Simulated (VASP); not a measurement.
# GdZn (Pm-3m) in VASP: single point with LDA

Aim: the single point of GdZn with LDA.

All numbers are computed with VASP 6.6.1; they aren't measurements. Logs are shortened: lines on timing, memory, paths and dates and some standing lists are left out, and cuts for length are marked.

**1. The cell of the first run**

The structure is cubic, space group Pm-3m (No. 221). The conventional cell has a = 3.618 Å, b = 3.618 Å, c = 3.618 Å, α = 90.00°, β = 90.00°, γ = 90.00°. Within 4.1 Å of Gd (site symmetry m-3m) lie 8 Zn at 3.13 Å and 6 Gd at 3.62 Å. Within 4.1 Å of Zn (site symmetry m-3m) lie 8 Gd at 3.13 Å and 6 Zn at 3.62 Å.

**2. Single point, LDA, collinear spin, ferromagnetic start**

INCAR reads:

```
PREC = Accurate
ENCUT = 520
EDIFF = 1E-6
ISMEAR = -1
SIGMA = 0.05
LREAL = F
LASPH = T
NELM = 150
ALGO = Normal
ISIF = 2
LWAVE = F
LCHARG = T
ISPIN = 2
MAGMOM = 7.1 0
LORBIT = 11
LMAXMIX = 6
GGA = CA
LELF = T
LVHAR = T
NBANDS = 26
```

KPOINTS reads:

```
Automatic mesh
0
Gamma
  12 12 12
```

POSCAR reads:

```
GdZn
1.0
    3.6180000000      0.0000000000      0.0000000000
    0.0000000000      3.6180000000      0.0000000000
    0.0000000000      0.0000000000      3.6180000000
Gd Zn
1 1
Direct
    0.0000000000      0.0000000000      0.0000000000
    0.5000000000      0.5000000000      0.5000000000
```

Potentials or basis: VASP PAW PBE potentials, release 64 (Gd, Zn).

On the command line:

```
> cat potpaw_PBE.64/Gd/POTCAR potpaw_PBE.64/Zn/POTCAR > POTCAR
> mpirun -np 1 vasp_std > vasp.out
```

OUTCAR:

```text
PREC = Accurate
   ENCUT = 520
   EDIFF = 1E-6
   ISMEAR = -1
   LREAL = F
   LASPH = T
   NELM = 150
   ISIF = 2
   ISPIN = 2
   LORBIT = 11
   GGA = CA

 ion  position               nearest neighbor table
   1  0.000  0.000  0.000-   2 3.13   2 3.13   2 3.13   2 3.13   2 3.13   2 3.13   2 3.13   2 3.13

   2  0.500  0.500  0.500-   1 3.13   1 3.13   1 3.13   1 3.13   1 3.13   1 3.13   1 3.13   1 3.13

  LATTYP: Found a simple cubic cell.
 ALAT       =     3.6180000000

  Lattice vectors:

 A1 = (   3.6180000000,   0.0000000000,   0.0000000000)
 A2 = (   0.0000000000,   3.6180000000,   0.0000000000)
 A3 = (   0.0000000000,   0.0000000000,   3.6180000000)

Analysis of symmetry for initial positions (statically):
=====================================================================
 Subroutine PRICEL returns:
 Original cell was already a primitive cell.

 Routine SETGRP: Setting up the symmetry group for a
 simple cubic supercell.

 Subroutine GETGRP returns: Found 48 space group operations
 (whereof 48 operations were pure point group operations)
 out of a pool of 48 trial point group operations.

The static configuration has the point symmetry O_h .

Analysis of symmetry for dynamics (positions and initial velocities):
=====================================================================
 Subroutine PRICEL returns:
 Original cell was already a primitive cell.

 Routine SETGRP: Setting up the symmetry group for a
 simple cubic supercell.

 Subroutine GETGRP returns: Found 48 space group operations
 (whereof 48 operations were pure point group operations)
 out of a pool of 48 trial point group operations.

The dynamic configuration has the point symmetry O_h .

Analysis of structural, dynamic, and magnetic symmetry:
=====================================================================
 Subroutine PRICEL returns:
 Original cell was already a primitive cell.

 Routine SETGRP: Setting up the symmetry group for a
 simple cubic supercell.

 Subroutine GETGRP returns: Found 48 space group operations
 (whereof 48 operations were pure point group operations)
 out of a pool of 48 trial point group operations.

The overall configuration has the point symmetry O_h .

 Subroutine INISYM returns: Found 48 space group operations
 (whereof 48 operations are pure point group operations),
 and found     1 'primitive' translations

----------------------------------------------------------------------------------------

                                     Primitive cell

  volume of cell :      47.3593

  direct lattice vectors                    reciprocal lattice vectors
     3.618000000  0.000000000  0.000000000     0.276395799  0.000000000  0.000000000
     0.000000000  3.618000000  0.000000000     0.000000000  0.276395799  0.000000000
     0.000000000  0.000000000  3.618000000     0.000000000  0.000000000  0.276395799

  length of vectors
     3.618000000  3.618000000  3.618000000     0.276395799  0.276395799  0.276395799

  position of ions in fractional coordinates (direct lattice)
     0.000000000  0.000000000  0.000000000
     0.500000000  0.500000000  0.500000000

  ion indices of the primitive-cell ions
   primitive index   ion index
                 1           1
                 2           2

----------------------------------------------------------------------------------------

 KPOINTS: Automatic mesh

Automatic generation of k-mesh.
 Grid dimensions read from file:
 generate k-points for:   12   12   12

 Generating k-lattice:

  Cartesian coordinates                     Fractional coordinates (reciprocal lattice)
     0.023032983  0.000000000  0.000000000     0.083333333  0.000000000  0.000000000
     0.000000000  0.023032983  0.000000000     0.000000000  0.083333333  0.000000000
     0.000000000  0.000000000  0.023032983     0.000000000  0.000000000  0.083333333

  Length of vectors
     0.023032983  0.023032983  0.023032983

  Shift w.r.t. Gamma in fractional coordinates (k-lattice)
     0.000000000  0.000000000  0.000000000

 Subroutine IBZKPT returns following result:
 ===========================================

 Found     84 irreducible k-points:

 Following reciprocal coordinates:
            Coordinates               Weight
  0.000000  0.000000  0.000000      1.000000
  0.083333  0.000000  0.000000      6.000000
  0.166667  0.000000  0.000000      6.000000
  0.250000  0.000000  0.000000      6.000000
  0.333333  0.000000  0.000000      6.000000
  0.416667  0.000000  0.000000      6.000000
[... 16 lines left out ...]
  0.333333  0.333333  0.000000     12.000000
  0.416667  0.333333  0.000000     24.000000
 [... further k-points ...]
   k-points           NKPTS =     84   k-points in BZ     NKDIM =     84   number of bands    NBANDS=     26
   number of dos      NEDOS =    301   number of ions     NIONS =      2
   total plane-waves  NPLWV =  21952
   dimension x,y,z NGX =    28 NGY =   28 NGZ =   28
   dimension x,y,z NGXF=    56 NGYF=   56 NGZF=   56
   ions per type =               1   1
   NGX,Y,Z   is equivalent  to a cutoff of  12.87, 12.87, 12.87 a.u.
   NGXF,Y,Z  is equivalent  to a cutoff of  25.73, 25.73, 25.73 a.u.
 SYSTEM =  unknown system
   PREC   = accura    normal or accurate (medium, high low for compatibility)
   ISTART =      0    job   : 0-new  1-cont  2-samecut
   ICHARG =      2    charge: 1-file 2-atom 10-const
   ISPIN  =      2    spin polarized calculation?
   LNONCOLLINEAR =      F non collinear calculations
   LSORBIT =      F    spin-orbit coupling
   LASPH  =      T    aspherical Exc in radial PAW
   ENCUT  =  520.0 eV  38.22 Ry    6.18 a.u.   6.73  6.73  6.73*2*pi/ulx,y,z
   NELM   =    150;   NELMIN=  2; NELMDL= -5     # of ELM steps
   EDIFF  = 0.1E-05   stopping-criterion for ELM
   LREAL  =      F    real-space projection
   EDIFFG = 0.1E-04   stopping-criterion for IOM
   NSW    =      0    number of steps for IOM
   IBRION =     -1    ionic relax: 0-MD 1-quasi-New 2-CG
   NFREE  =      0    steps in history (QN), initial steepest desc. (CG)
   ISIF   =      2    stress and relaxation
   ISYM   =      2    0-nonsym 1-usesym 2-fastsym
   POTIM  = 0.5000    time-step for ionic-motion
   TEBEG  =    0.0;   TEEND  =   0.0 temperature during run
   PSTRESS=    0.0 pullay stress
   NELECT =      30.0000    total number of electrons
   NUPDOWN=      -1.0000    fix difference up-down
   EMIN   =  10.00;   EMAX   =-10.00  energy-range for DOS
   EFERMI =   0.00;   METHOD = LEGACY
   ISMEAR =    -1;   SIGMA  =   0.05  broadening in eV -4-tet -1-fermi 0-gaus
   EFERMI_NEDOS =   21; number of points for ismear=-14 and -15
   IALGO  =     38    algorithm
   IMIX   =      4    mixing-type and parameters
     AMIX     =   0.40;   BMIX     =  1.00
     AMIX_MAG =   1.60;   BMIX_MAG =  1.00
  volume/ion in A,a.u.               =      23.68       159.80
  Fermi-wavevector in a.u.,A,eV,Ry     =   1.405983  2.656922 26.895830  1.976788
  Thomas-Fermi vector in A             =   2.528389
   LORBIT       =     11    0 simple, 1 ext, 2 COOP (PROOUT), +10 PAW based schemes
   GGA     = CA    functional components
   LHFCALC =     F    Hartree Fock is set to
   AEXX    =    0.0000 exact exchange contribution
   IVDW    =     0    specifies the selected vdW correction
   LEPSILON=     F    determine dielectric tensor
   LRPA    =     F    only Hartree local field effects (RPA)
 spin polarized calculation
  energy-cutoff  :      520.00
  volume of cell :       47.36
 maximum number of plane-waves:      1328
 NGX is ok and might be reduce to    28
   NGX = 13   NGY = 13   NGZ = 13

 number of electron      29.9999975 magnetization       7.2691904

 Free energy of the ion-electron system (eV)
  ---------------------------------------------------
  ext. energy  EPLUGINS =         0.00000000
  ---------------------------------------------------
  free energy    TOTEN  =       -14.19218537 eV

  energy without entropy =      -14.17189305  energy(sigma->0) =      -14.18203921

 E-fermi :   2.5997     XC(G=0): -10.8821

 val. band max:        2.5991322590   @ k =   0.3333   0.0833   0.0000
 cond. band min:       2.6011540974   @ k =   0.4167   0.4167   0.0000
 fundamental gap:      0.0020218384
 Fermi energy:         2.5997348293

 spin component 1

 k-point     1 :       0.0000    0.0000    0.0000
  band No.  band energies     occupation
      1     -42.0982      1.00000
      2     -19.5279      1.00000
      3     -19.5279      1.00000
      4     -19.5279      1.00000
      5      -4.5497      1.00000
      6      -4.5497      1.00000
[... 18 lines left out ...]
     25       7.3686      0.00000
     26      10.8058      0.00000
[... 644 lines left out ...]
      4     -19.4677      1.00000
      5      -4.5239      1.00000
      6      -4.4812      1.00000
[... 18 lines left out ...]
     25      10.2541      0.00000
     26      10.6564      0.00000

 [... further k-points ...]

 spin component 2

 k-point     1 :       0.0000    0.0000    0.0000
  band No.  band energies     occupation
      1     -39.2273      1.00000
      2     -17.3714      1.00000
      3     -17.3714      1.00000
      4     -17.3714      1.00000
      5      -4.5258      1.00000
      6      -4.5258      1.00000
[... 18 lines left out ...]
     25       7.8918      0.00000
     26      11.3682      0.00000
[... 644 lines left out ...]
      4     -17.2947      1.00000
      5      -4.5003      1.00000
      6      -4.4573      1.00000
[... 18 lines left out ...]
     25      11.0300      0.00000
     26      11.0405      0.00000

 [... further k-points ...]

------------------------ aborting loop because EDIFF is reached ----------------------------------------

  FORCE on cell =-STRESS in cart. coord.  units (eV):
  Direction    XX          YY          ZZ          XY          YZ          ZX
  --------------------------------------------------------------------------------------
  -------------------------------------------------------------------------------------
  Total       -1.7116779     -1.7116779     -1.7116779     -0.0000000     -0.0000000     -0.0000000
  in kB      -57.9064492    -57.9064492    -57.9064492     -0.0000000     -0.0000000     -0.0000000
  external PRESSURE =     -57.9064492 kB  Pullay stress =       0.0000000 kB

 VOLUME and BASIS-vectors are now :
 -----------------------------------------------------------------------------
  energy-cutoff  :      520.00
  volume of cell :       47.36
      direct lattice vectors                 reciprocal lattice vectors
     3.618000000  0.000000000  0.000000000     0.276395799  0.000000000  0.000000000
     0.000000000  3.618000000  0.000000000     0.000000000  0.276395799  0.000000000
     0.000000000  0.000000000  3.618000000     0.000000000  0.000000000  0.276395799

 POSITION                                       TOTAL-FORCE (eV/Angst)
 -----------------------------------------------------------------------------------
      0.00000      0.00000      0.00000         0.000000      0.000000      0.000000
      1.80900      1.80900      1.80900         0.000000      0.000000      0.000000
 -----------------------------------------------------------------------------------
    total drift:                                0.000000      0.000000      0.000000

  FREE ENERGIE OF THE ION-ELECTRON SYSTEM (eV)
  ---------------------------------------------------
  free  energy   TOTEN  =       -14.1921853708 eV

  energy  without entropy=      -14.1718930515  energy(sigma->0) =      -14.18203921

 total charge

# of ion       s       p       d       f       tot
--------------------------------------------------
    1        2.047   5.554   0.533   7.053  15.187
    2        0.700   0.396   9.696   0.000  10.792
--------------------------------------------------
tot          2.747   5.950  10.229   7.053  25.979

 magnetization (x)

# of ion       s       p       d       f       tot
--------------------------------------------------
    1        0.002  -0.048   0.159   6.730   6.844
    2       -0.019   0.016   0.009   0.000   0.006
--------------------------------------------------
tot         -0.017  -0.032   0.168   6.730   6.849
```

Wall time 8.3 min (1 thread of Intel Xeon 8259CL, shared host); peak memory 0.3 GiB.

Results:

```
Free energy                                           : -14.1922 eV
Pressure                                              : -5.8 GPa
Net moment                                            : 7.27 μB per cell
Site moments                                          : Gd +6.84; Zn +0.01 μB
Valence electrons inside the program's atomic spheres : Gd 15.19; Zn 10.79
```

Levels at points of the mesh, in eV from the Fermi level:
Spin up:
```tsv
k point	band 17	band 18	band 19	band 20	band 21	band 22
(0.00, 0.00, 0.00)	-4.28	-0.37	-0.37	4.24	4.24	4.24
(0.50, 0.00, 0.00)	-3.81	-3.47	0.07	1.18	1.18	4.39
(0.50, 0.50, 0.00)	-4.15	-0.13	0.12	0.12	2.63	2.63
(0.50, 0.50, 0.50)	-2.07	-2.07	-2.07	-0.56	5.57	5.57
```
Spin down:
| k point | band 7 | band 8 | band 9 | band 10 | band 11 | band 12 | band 13 | band 14 | band 15 | band 16 |
| --- | --- | --- | --- | --- | --- | --- | --- | --- | --- | --- |
| (0.00, 0.00, 0.00) | -6.96 | -6.96 | -6.96 | -6.73 | 0.37 | 0.37 | 0.44 | 0.44 | 0.44 | 0.45 |
| (0.50, 0.00, 0.00) | -6.98 | -6.95 | -6.95 | -3.71 | -3.02 | 0.36 | 0.43 | 0.49 | 0.49 | 0.54 |
| (0.50, 0.50, 0.00) | -7.04 | -7.04 | -6.83 | -3.93 | -0.04 | -0.04 | 0.42 | 0.45 | 0.45 | 0.59 |
| (0.50, 0.50, 0.50) | -7.02 | -6.83 | -6.83 | -1.66 | -1.66 | -1.66 | -1.25 | 0.47 | 0.47 | 0.47 |

Caveat: the PAW data sets were made with another functional, which shifts forces and pressure a little; spin-orbit coupling is left out, which moves the levels of the heavy elements; without U or exact exchange the f levels are misplaced, which can shift volumes. The state reached can hang on the start; a lower one may exist.
